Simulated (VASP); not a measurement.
MnRh: single point with PBE

MnRh:

```
Rh Mn
1.0
     3.04400    0.00000    0.00000
     0.00000    3.04400    0.00000
     0.00000    0.00000    3.04400
Rh Mn
1 1
Direct
  0.50000 0.50000 0.50000
  0.00000 0.00000 0.00000
```

```yaml
Program: VASP 6.6.1
Task: single point
Functional: PBE
Potentials_or_basis: VASP PAW PBE potentials, release 64 (Rh_pv, Mn_pv)
Cutoff: 520 eV
k_mesh: 9 × 9 × 9
Occupations: fermi-dirac, width 0.05 eV
Spin: collinear spin, ferromagnetic start
Starting_moments: "[2.1, 5.5] μB"
Further_INCAR_settings: ALGO = Normal; EDIFF = 1e-06
```

* Pressure: -1.9 GPa
* Band gap on the k mesh: none (metal or under the smearing width)
* Net moment: 4.09 μB per cell
* Site moments: Rh +0.50; Mn +3.50 μB
* Valence electrons inside the program's atomic spheres: Rh 13.80; Mn 11.55

Levels at points of the mesh, in eV from the Fermi level:
Spin up:
```tsv
k point	band 14	band 15	band 16	band 17	band 18	band 19
(0.00, 0.00, 0.00)	-1.12	0.27	0.27	0.27	8.61	8.61
```
Spin down:
```
           k point  band 8  band 9  band 10  band 11  band 12  band 13  band 14  band 15  band 16  band 17
(0.00, 0.00, 0.00)   -4.15   -4.15    -1.42    -1.42    -1.42     1.66     1.66     2.56     2.56     2.56
```

Wall time 21 s on 1 thread of Intel(R) Xeon(R) Platinum 8488C (Sapphire Rapids), with other jobs on the host, peak memory 0.17 GiB.
